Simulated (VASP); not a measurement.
# SiO2 (Cristobalite): pressure against volume, fitted and tested on a withheld row

The database entry behind the starting cell lists a temperature of 340 K, so it need not match the best structure at ambient conditions.

System: SiO2 (Cristobalite), 4 Si and 8 O in the cell, space group P4_12_12. From the study “A VASP study of SiO2 (Cristobalite) (PBE): structure first, properties next”.

Method: PBE; plane waves and PAW (Si, O) (VASP 6.6.1). Settings shared by all rows: PAW datasets (Si, O), PAW release PBE 64, 5×5×3 k-mesh, ENCUT 520 eV, ISMEAR 0, SIGMA 0.05 eV. Semilocal functionals usually underestimate gaps. No search among competing phases was made, and a listed structure need not be the one stable at ambient conditions. All values are for a static lattice at zero temperature.

Each row is one run; the cell is scaled evenly and the fractional positions agree within 0.0002.

The table, with one value held back:

```
volume (Å³/atom)  pressure (GPa)
          14.395           10.99
          14.701            6.95
          15.008            3.29
          15.314           -0.02
           15.62           -3.00
          15.926               ?
          16.233           -8.13
```

What pressure should the row at volume = 15.926 Å³/atom hold? Fit a suitable law to the other rows.

**Law.** The bulk modulus is B = −dP/d ln V, and it changes with volume, so the pressure is fitted as a parabola in u = ln(V/15.314). In symbols, P = c0 + c1 u + c2 u², with pressure in GPa.

**Fit.** Least squares on 6 rows gives c0 = -0.019936, c1 = -157.811 and c2 = 321.882.

| volume (Å³/atom) | u | computed | fit | computed − fit |
| --- | --- | --- | --- | --- |
| 14.395 | -0.061887 | 10.99 | 10.979 | 0.011 |
| 14.701 | -0.040852 | 6.95 | 6.964 | -0.014 |
| 15.008 | -0.020184 | 3.29 | 3.296 | -0.006 |
| 15.314 | 0 | -0.02 | -0.020 | 0.000 |
| 15.62 | 0.019785 | -3.00 | -3.016 | 0.016 |
| 16.233 | 0.058279 | -8.13 | -8.124 | -0.006 |

At V = 15.314, where u = 0, the slope gives B = −dP/d ln V = 158 GPa. The fit crosses zero pressure at u = -1.3e-4, V = 15.31 Å³/atom.

Shape and fractional positions are held, so this modulus can lie above that of a cell free to relax.

**Prediction.** At volume = 15.926 Å³/atom, u = 0.039186, so the law predicts -5.710 GPa. The computed value is -5.70 GPa, 0.010 above the prediction (0.2 % of it). The row lies between fitted rows, so this is an interpolation. The miss is about equal to the rms residual of the fit, 0.010.

Wall times in the study that this comes from, which may hold more runs than are used here (VASP, SCF, PBE, SiO2, 12 atoms, k-mesh 5×5×3, cutoff 520 eV): 6 runs, 21 to 22 s each, on 8 MPI ranks of AMD EPYC 7R43 (Zen 3), shared host.

[Lines on the potential files, build, host, timing and source positions are cut from VASP's logs without a mark.]

[Logs are printed without paths, hosts, clocks, repeated set-up lines and the standing remarks that a program may print on its own settings, such as how far it seeks lower states.]

[Hosts, paths, dates, database ids (printed as entryN), source tags and the programs' standing remarks are cut or masked in the printed files.]

[A measured line is paired with the nearest computed mode of its activity, which favours agreement.]

[In band tables of VASP the shares of atoms and orbitals are scaled to a sum of 1 inside the atoms' spheres.]
